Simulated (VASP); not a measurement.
SiGe:

```
CELL_PARAMETERS angstrom
3.58506 0.00000 0.00000
-1.79253 3.10475 0.00000
0.00000 0.00000 5.88342
ATOMIC_POSITIONS crystal
Si 0.33333 0.66667 0.00000
Si 0.66667 0.33333 0.50000
Ge 0.33333 0.66667 0.38500
Ge 0.66667 0.33333 0.88500
```

The cell isn't the ideal one: C replaced by Ge, lengths x 1.141, strained and moved within the space group.

Base run:

```yaml
Program: VASP 6.6.1
Functional: PBE
Potentials_or_basis: VASP PAW PBE potentials, release 64 (Si, Ge_d)
Cutoff: 520 eV
k_mesh: 6 × 6 × 4
Occupations: gaussian, width 0.1 eV
Spin: no spin polarisation
```

Its results: band gap on the k mesh none (metal or under the smearing width); pressure 40.9 GPa; largest force 1.113 eV/Å.

**Question.** The run is repeated on the same cell with these changes: k mesh from 6 × 6 × 4 to 15 × 15 × 8; further incar settings from ALGO = Normal; EDIFF = 1e-06; NBANDS = 26 to ALGO = Fast; EDIFF = 1e-07; NBANDS = 26. What comes out?

**Answer.** Band gap on the k mesh none (metal or under the smearing width); pressure 40.5 GPa; largest force 1.149 eV/Å.

Caveats: so large a pressure means that the cell lies far from this level's equilibrium, or that cutoff or potentials fall short; forces of over 1 eV/Å show positions far from the minimum, so gaps and moduli don't describe the material at rest.

Cost: of two timed runs behind this (PBE single point; inputs of 4 atoms), the shorter took 32 s of wall time and the longer 4.1 min, on one MPI rank of Intel Xeon Platinum 8259CL (Skylake/Cascade Lake). Launch command: `mpirun -np 1 vasp_std > vasp.out`. The hosts were shared, so the times are rough.
